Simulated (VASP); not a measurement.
# KSr3 (R3m) in VASP: single point with PBEsol

Aim: the single point of KSr3 with PBEsol.

Program: VASP 6.6.1. These are calculated values, not measurements. Logs are shortened: lines on timing, memory, paths and dates and some standing lists are left out, and cuts for length are marked.

### 1 The cell of the first run

Symmetry: R3m, No. 160, trigonal system. The conventional cell has a = 8.196 Å, b = 8.196 Å, c = 11.317 Å, α = 90.00°, β = 90.00°, γ = 120.00°. K (site symmetry 3m) has 12 Sr at 4.10 to 4.46 Å within 5.4 Å. Within 5.2 Å of Sr (site symmetry m) lie 8 Sr at 3.99 to 4.45 Å and 4 K at 4.10 to 4.46 Å.

### 2 Single point, PBEsol (strained and its atoms moved)

Input file INCAR:

```
PREC = Accurate
ENCUT = 520
EDIFF = 1E-6
ISMEAR = 0
SIGMA = 0.1
LREAL = False
LASPH = True
NELM = 100
ALGO = Normal
ISIF = 2
LWAVE = False
LCHARG = False
GGA = PS
NBANDS = 28
```

Input file KPOINTS:

```
regular mesh
0
Gamma
  6 6 6
```

Input file POSCAR:

```
KSr3
1.0
    6.0418017459     -0.2460918800     -0.2460918800
   -0.2460918800      6.0418017459      0.2460918800
   -0.2460918800      0.2460918800      6.0418017459
K Sr
1 3
Direct
   -0.0028664488      0.0028664488      0.0028664488
    0.4965611975     -0.0097440538      0.5034388025
    0.0097440538      0.5034388025      0.5034388025
    0.4965611975      0.5034388025     -0.0097440538
```

Potentials or basis: VASP PAW PBE potentials, release 64 (K_sv, Sr_sv).

The run is started by

```bash
$ cat potpaw_PBE.64/K_sv/POTCAR potpaw_PBE.64/Sr_sv/POTCAR > POTCAR
$ mpirun -np 1 vasp_std > vasp.out
```

OUTCAR:

```text
PREC = Accurate
   ENCUT = 520
   EDIFF = 1E-6
   ISMEAR = 0
   LREAL = False
   LASPH = True
   NELM = 100
   ISIF = 2
   GGA = PS

 ion  position               nearest neighbor table
   1  0.997  0.003  0.003-   3 4.10   4 4.10   2 4.10   3 4.10   2 4.10   4 4.10   2 4.45   3 4.45
                             4 4.45   3 4.46   4 4.46   2 4.46
   2  0.497  0.990  0.503-   3 3.99   4 3.99   1 4.10   1 4.10   4 4.21   3 4.21   1 4.45   3 4.45
                             4 4.45   3 4.45   4 4.45   1 4.46
   3  0.010  0.503  0.503-   2 3.99   4 3.99   1 4.10   1 4.10   4 4.21   2 4.21   1 4.45   2 4.45
                             4 4.45   2 4.45   4 4.45   1 4.46
   4  0.497  0.503  0.990-   2 3.99   3 3.99   1 4.10   1 4.10   2 4.21   3 4.21   1 4.45   2 4.45
                             3 4.45   3 4.45   2 4.45   1 4.46

  LATTYP: Found a trigonal (rhomboedric) cell.
 ALAT       =     6.0518171456
 COS(alpha) =     0.0828472383

  Lattice vectors:

 A1 = (  -0.2460918800,   6.0418017459,   0.2460918800)
 A2 = (  -6.0418017459,   0.2460918800,   0.2460918800)
 A3 = (  -0.2460918800,   0.2460918800,   6.0418017459)

Analysis of symmetry for initial positions (statically):
=====================================================================
 Subroutine PRICEL returns:
 Original cell was already a primitive cell.

 Routine SETGRP: Setting up the symmetry group for a
 trigonal (rhombohedral) supercell.

 Subroutine GETGRP returns: Found  6 space group operations
 (whereof  6 operations were pure point group operations)
 out of a pool of 12 trial point group operations.

The static configuration has the point symmetry C_3v.

Analysis of symmetry for dynamics (positions and initial velocities):
=====================================================================
 Subroutine PRICEL returns:
 Original cell was already a primitive cell.

 Routine SETGRP: Setting up the symmetry group for a
 trigonal (rhombohedral) supercell.

 Subroutine GETGRP returns: Found  6 space group operations
 (whereof  6 operations were pure point group operations)
 out of a pool of 12 trial point group operations.

The dynamic configuration has the point symmetry C_3v.

 Subroutine INISYM returns: Found  6 space group operations
 (whereof  6 operations are pure point group operations),
 and found     1 'primitive' translations

----------------------------------------------------------------------------------------

                                     Primitive cell

  volume of cell :     219.4782

  direct lattice vectors                    reciprocal lattice vectors
     6.041801746 -0.246091880 -0.246091880     0.166042928  0.006498490  0.006498490
    -0.246091880  6.041801746  0.246091880     0.006498490  0.166042928 -0.006498490
    -0.246091880  0.246091880  6.041801746     0.006498490 -0.006498490  0.166042928

  length of vectors
     6.051817146  6.051817146  6.051817146     0.166297067  0.166297067  0.166297067

  position of ions in fractional coordinates (direct lattice)
     0.997133551  0.002866449  0.002866449
     0.496561198  0.990255946  0.503438802
     0.009744054  0.503438802  0.503438802
     0.496561198  0.503438802  0.990255946

  ion indices of the primitive-cell ions
   primitive index   ion index
                 1           1
                 2           2
                 3           3
                 4           4

----------------------------------------------------------------------------------------

 KPOINTS: regular mesh

Automatic generation of k-mesh.
 Grid dimensions read from file:
 generate k-points for:    6    6    6

 Generating k-lattice:

  Cartesian coordinates                     Fractional coordinates (reciprocal lattice)
     0.027673821  0.001083082  0.001083082     0.166666667 -0.000000000 -0.000000000
     0.001083082  0.027673821 -0.001083082    -0.000000000  0.166666667  0.000000000
     0.001083082 -0.001083082  0.027673821    -0.000000000  0.000000000  0.166666667

  Length of vectors
     0.027716178  0.027716178  0.027716178

  Shift w.r.t. Gamma in fractional coordinates (k-lattice)
     0.000000000  0.000000000  0.000000000

 Subroutine IBZKPT returns following result:
 ===========================================

 Found     32 irreducible k-points:

 Following reciprocal coordinates:
            Coordinates               Weight
  0.000000  0.000000  0.000000      1.000000
  0.166667 -0.000000 -0.000000      6.000000
  0.333333 -0.000000 -0.000000      6.000000
  0.500000 -0.000000 -0.000000      3.000000
  0.166667  0.166667  0.000000      6.000000
  0.333333  0.166667 -0.000000     12.000000
[... 16 lines left out ...]
  0.166667  0.500000  0.166667      6.000000
  0.333333  0.500000  0.166667     12.000000
 [... further k-points ...]
   k-points           NKPTS =     32   k-points in BZ     NKDIM =     32   number of bands    NBANDS=     28
   number of dos      NEDOS =    301   number of ions     NIONS =      4
   total plane-waves  NPLWV = 110592
   dimension x,y,z NGX =    48 NGY =   48 NGZ =   48
   dimension x,y,z NGXF=    96 NGYF=   96 NGZF=   96
   ions per type =               1   3
   NGX,Y,Z   is equivalent  to a cutoff of  13.19, 13.19, 13.19 a.u.
   NGXF,Y,Z  is equivalent  to a cutoff of  26.37, 26.37, 26.37 a.u.
 SYSTEM =  unknown system
   PREC   = accura    normal or accurate (medium, high low for compatibility)
   ISTART =      0    job   : 0-new  1-cont  2-samecut
   ICHARG =      2    charge: 1-file 2-atom 10-const
   ISPIN  =      1    spin polarized calculation?
   LNONCOLLINEAR =      F non collinear calculations
   LSORBIT =      F    spin-orbit coupling
   LASPH  =      T    aspherical Exc in radial PAW
   ENCUT  =  520.0 eV  38.22 Ry    6.18 a.u.  11.25 11.25 11.25*2*pi/ulx,y,z
   NELM   =    100;   NELMIN=  2; NELMDL= -5     # of ELM steps
   EDIFF  = 0.1E-05   stopping-criterion for ELM
   LREAL  =      F    real-space projection
   EDIFFG = 0.1E-04   stopping-criterion for IOM
   NSW    =      0    number of steps for IOM
   IBRION =     -1    ionic relax: 0-MD 1-quasi-New 2-CG
   NFREE  =      0    steps in history (QN), initial steepest desc. (CG)
   ISIF   =      2    stress and relaxation
   ISYM   =      2    0-nonsym 1-usesym 2-fastsym
   POTIM  = 0.5000    time-step for ionic-motion
   TEBEG  =    0.0;   TEEND  =   0.0 temperature during run
   PSTRESS=    0.0 pullay stress
   NELECT =      39.0000    total number of electrons
   NUPDOWN=      -1.0000    fix difference up-down
   EMIN   =  10.00;   EMAX   =-10.00  energy-range for DOS
   EFERMI =   0.00;   METHOD = LEGACY
   ISMEAR =     0;   SIGMA  =   0.10  broadening in eV -4-tet -1-fermi 0-gaus
   EFERMI_NEDOS =   21; number of points for ismear=-14 and -15
   IALGO  =     38    algorithm
   IMIX   =      4    mixing-type and parameters
     AMIX     =   0.40;   BMIX     =  1.00
     AMIX_MAG =   1.60;   BMIX_MAG =  1.00
  volume/ion in A,a.u.               =      54.87       370.28
  Fermi-wavevector in a.u.,A,eV,Ry     =   0.920377  1.739261 11.525418  0.847094
  Thomas-Fermi vector in A             =   2.045676
   LORBIT       =      0    0 simple, 1 ext, 2 COOP (PROOUT), +10 PAW based schemes
   GGA     = PS    functional components
   LHFCALC =     F    Hartree Fock is set to
   AEXX    =    0.0000 exact exchange contribution
   IVDW    =     0    specifies the selected vdW correction
   LEPSILON=     F    determine dielectric tensor
   LRPA    =     F    only Hartree local field effects (RPA)
 non-spin polarized calculation
 Gauss-broadening in eV      SIGMA  =   0.10
  energy-cutoff  :      520.00
  volume of cell :      219.48
 maximum number of plane-waves:      5960
 NGX is ok and might be reduce to    48
   NGX = 23   NGY = 23   NGZ = 23

 number of electron      39.0000000 magnetization

 Free energy of the ion-electron system (eV)
  ---------------------------------------------------
  ext. energy  EPLUGINS =         0.00000000
  ---------------------------------------------------
  free energy    TOTEN  =        -6.07366055 eV

  energy without entropy =       -6.04781276  energy(sigma->0) =       -6.06073666

 E-fermi :   1.1680     XC(G=0):  -7.2171

 val. band max:        1.1599439347   @ k =   0.3333  -0.3333   0.1667
 cond. band min:       1.1800434905   @ k =   0.5000   0.1667   0.0000
 fundamental gap:      0.0200995558
 Fermi energy:         1.1679701740

 k-point     1 :       0.0000    0.0000    0.0000
  band No.  band energies     occupation
      1     -35.5106      2.00000
      2     -35.4939      2.00000
      3     -35.4939      2.00000
      4     -29.9056      2.00000
      5     -17.6133      2.00000
      6     -17.5698      2.00000
[... 20 lines left out ...]
     27       3.3348      0.00000
     28       4.1859      0.00000

 k-point     2 :       0.1667   -0.0000   -0.0000
  band No.  band energies     occupation
      1     -35.5097      2.00000
      2     -35.4948      2.00000
      3     -35.4939      2.00000
      4     -29.9056      2.00000
      5     -17.6043      2.00000
      6     -17.5663      2.00000
[... 20 lines left out ...]
     27       3.3356      0.00000
     28       4.0490      0.00000

 k-point     3 :       0.3333   -0.0000   -0.0000
  band No.  band energies     occupation
      1     -35.5074      2.00000
      2     -35.4971      2.00000
      3     -35.4938      2.00000
      4     -29.9056      2.00000
      5     -17.5867      2.00000
      6     -17.5524      2.00000
[... 20 lines left out ...]
     27       3.2050      0.00000
     28       3.9128      0.00000

 k-point     4 :       0.5000   -0.0000   -0.0000
  band No.  band energies     occupation
      1     -35.5057      2.00000
      2     -35.4987      2.00000
      3     -35.4938      2.00000
      4     -29.9056      2.00000
      5     -17.5799      2.00000
      6     -17.5341      2.00000
[... 20 lines left out ...]
     27       3.2138      0.00000
     28       3.4588      0.00000

 k-point     5 :       0.1667    0.1667    0.0000
  band No.  band energies     occupation
      1     -35.5084      2.00000
      2     -35.4958      2.00000
      3     -35.4941      2.00000
      4     -29.9056      2.00000
      5     -17.5894      2.00000
      6     -17.5647      2.00000
[... 20 lines left out ...]
     27       3.5160      0.00000
     28       3.7320      0.00000

 k-point     6 :       0.3333    0.1667   -0.0000
  band No.  band energies     occupation
      1     -35.5061      2.00000
      2     -35.4979      2.00000
      3     -35.4943      2.00000
      4     -29.9056      2.00000
      5     -17.5744      2.00000
      6     -17.5515      2.00000
[... 463 lines left out ...]
      5     -17.5959      2.00000
      6     -17.5674      2.00000
[... 20 lines left out ...]
     27       3.1175      0.00000
     28       3.6387      0.00000

 k-point    22 :      -0.3333    0.3333    0.1667
  band No.  band energies     occupation
      1     -35.5069      2.00000
      2     -35.4957      2.00000
      3     -35.4956      2.00000
      4     -29.9056      2.00000
      5     -17.6099      2.00000
      6     -17.5689      2.00000
[... 20 lines left out ...]
     27       2.8604      0.00000
     28       3.9268      0.00000

 k-point    23 :       0.1667    0.5000    0.1667
  band No.  band energies     occupation
      1     -35.5041      2.00000
      2     -35.4992      2.00000
      3     -35.4949      2.00000
      4     -29.9056      2.00000
      5     -17.5597      2.00000
      6     -17.5525      2.00000
[... 20 lines left out ...]
     27       3.2538      0.00000
     28       3.4690      0.00000

 k-point    24 :       0.3333    0.5000    0.1667
  band No.  band energies     occupation
      1     -35.5035      2.00000
      2     -35.4990      2.00000
      3     -35.4958      2.00000
      4     -29.9056      2.00000
      5     -17.5822      2.00000
      6     -17.5561      2.00000
[... 20 lines left out ...]
     27       3.2043      0.00000
     28       3.5193      0.00000

 [... further k-points ...]
[... 5 lines left out ...]
  --------------------------------------------------------------------------------------
  -------------------------------------------------------------------------------------
  Total        0.3213354      0.3213354      0.3213354      1.2912021     -1.2912021      1.2912021
  in kB        2.3457286      2.3457286      2.3457286      9.4256949     -9.4256949      9.4256949
  external PRESSURE =       2.3457286 kB  Pullay stress =       0.0000000 kB

 VOLUME and BASIS-vectors are now :
 -----------------------------------------------------------------------------
  energy-cutoff  :      520.00
  volume of cell :      219.48
      direct lattice vectors                 reciprocal lattice vectors
     6.041801746 -0.246091880 -0.246091880     0.166042928  0.006498490  0.006498490
    -0.246091880  6.041801746  0.246091880     0.006498490  0.166042928 -0.006498490
    -0.246091880  0.246091880  6.041801746     0.006498490 -0.006498490  0.166042928

 POSITION                                       TOTAL-FORCE (eV/Angst)
 -----------------------------------------------------------------------------------
      6.02307     -0.22736     -0.22736         0.001721     -0.001721     -0.001721
      2.63254      5.98462      3.16317         0.095706      0.193133     -0.095706
     -0.18891      3.16317      3.16317        -0.193133     -0.095706     -0.095706
      2.63254      3.16317      5.98462         0.095706     -0.095706      0.193133
 -----------------------------------------------------------------------------------
    total drift:                               -0.000232      0.000232      0.000232

  FREE ENERGIE OF THE ION-ELECTRON SYSTEM (eV)
  ---------------------------------------------------
  free  energy   TOTEN  =        -6.0736605537 eV

  energy  without entropy=       -6.0478127635  energy(sigma->0) =       -6.06073666
```

Run time: 3.4 min. Hardware: 1 thread of Intel Xeon Platinum 8259CL at 2.50GHz (Skylake/Cascade Lake), shared host; peak memory 0.42 GiB.

Results:

```
Free energy   : -6.0737 eV
Pressure      : 0.2 GPa
Largest force : 0.236 eV/Å
```

Forces in eV/Å, atoms in the order of the input:
```
K    0.002 -0.002 -0.002
Sr   0.096  0.193 -0.096
Sr  -0.193 -0.096 -0.096
Sr   0.096 -0.096  0.193
```

Levels at points of the mesh, in eV from the Fermi level:
| k point | band 18 | band 19 | band 20 | band 21 | band 22 | band 23 |
| --- | --- | --- | --- | --- | --- | --- |
| (0.00, 0.00, 0.00) | -0.43 | -0.24 | -0.24 | 0.51 | 0.67 | 0.67 |
| (0.50, 0.00, 0.00) | -1.92 | 0.15 | 0.56 | 0.73 | 0.91 | 0.99 |
| (0.50, 0.50, 0.00) | -1.23 | -1.00 | -0.63 | 0.74 | 0.98 | 1.17 |
| (0.50, 0.50, 0.50) | -0.76 | -0.76 | -0.44 | -0.13 | 0.35 | 0.56 |

Caveat: the cell differs from its parent crystal (strained and its atoms moved); the PAW data sets were made with another functional, which shifts forces and pressure a little.
